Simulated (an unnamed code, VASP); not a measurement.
**Two plane-wave programs on Li9Sb3S8 (a cell with a defect)**

```
CELL_PARAMETERS angstrom
5.36914 -3.09987 2.82592
-5.36914 -3.09987 2.82592
0.00000 -6.19974 -7.06480
ATOMIC_POSITIONS crystal
Li 0.65484 0.19748 0.32780
Li 0.33206 0.90035 0.68927
Li 0.90013 0.43515 0.93325
Li 0.18585 0.84724 0.37715
Li 0.90861 0.32508 0.64408
Li 0.61429 0.99405 0.97718
Li 0.82018 0.81825 0.63599
Li 0.45297 0.43935 0.96131
Li 0.09668 0.33218 0.32041
Sb 0.39785 0.38649 0.61781
Sb 0.07572 0.94795 0.05054
Sb 0.68879 0.69496 0.27054
S 0.53999 0.87811 0.46110
S 0.21649 0.55194 0.78961
S 0.87666 0.19550 0.12225
S 0.90263 0.55334 0.44470
S 0.59283 0.21426 0.78110
S 0.42660 0.37335 0.21859
S 0.10817 0.09853 0.55058
S 0.78213 0.74097 0.90220
```

Change from the starting cell: S vacancy after atom 18 has jumped, atoms relaxed.

Alike in both runs: functional PBE; k mesh 4 × 4 × 2; occupations gaussian, width 0.05 eV; no spin polarisation.

The unnamed code relaxed the structure, and its values are those at the end. VASP's run is a single point on that final structure, the one shown.

|  | VASP | unnamed code |
| --- | --- | --- |
| version | VASP 6.6.1 | unnamed code |
| potentials or method | VASP PAW PBE potentials, release 64 (Li_sv, Sb, S) | scalar-relativistic, plane waves, PAW |
| plane-wave cutoff (eV) | 520 | 420 |
| valence electrons in the cell | 90 | 120 |

VASP gave:

* gap on the k mesh at the Fermi level (eV): 1.05
* least direct gap on the mesh (eV): 1.23
* rms of the force components (eV/Å): 0.012

Problem. What did the unnamed code give for the same quantities?

Solution. gap on the k mesh at the Fermi level (eV): 1.05; least direct gap on the mesh (eV): 1.23; rms of the force components (eV/Å): 0.008.

The two sets of potentials don't hold the same shells in valence. The unnamed code warned: «stress_scf_threshold_loose».

Caveats: spin-orbit coupling is left out, which moves the levels of the heavy elements.

Run times:

|  | unnamed code | VASP |
| --- | --- | --- |
| wall time | 157 s | not given |
| run on | 4 threads | 1 core |
| processor | Intel Xeon 6975P-C (Granite Rapids) | Intel Xeon 6975P-C (Granite Rapids) |
| launch command | `dft run input.yaml --threads 4 --pin off --max-ram 9216MiB --backend cpu --events-out ev --progress --plain --runs-dir out` | `mpirun -np 1 vasp_std > vasp.out` |

Each run was timed once on a shared host, so it is rough. The unnamed code's time covers its whole relaxation, of 19 steps. The unnamed code was a development build. These times show the scale of the cost.
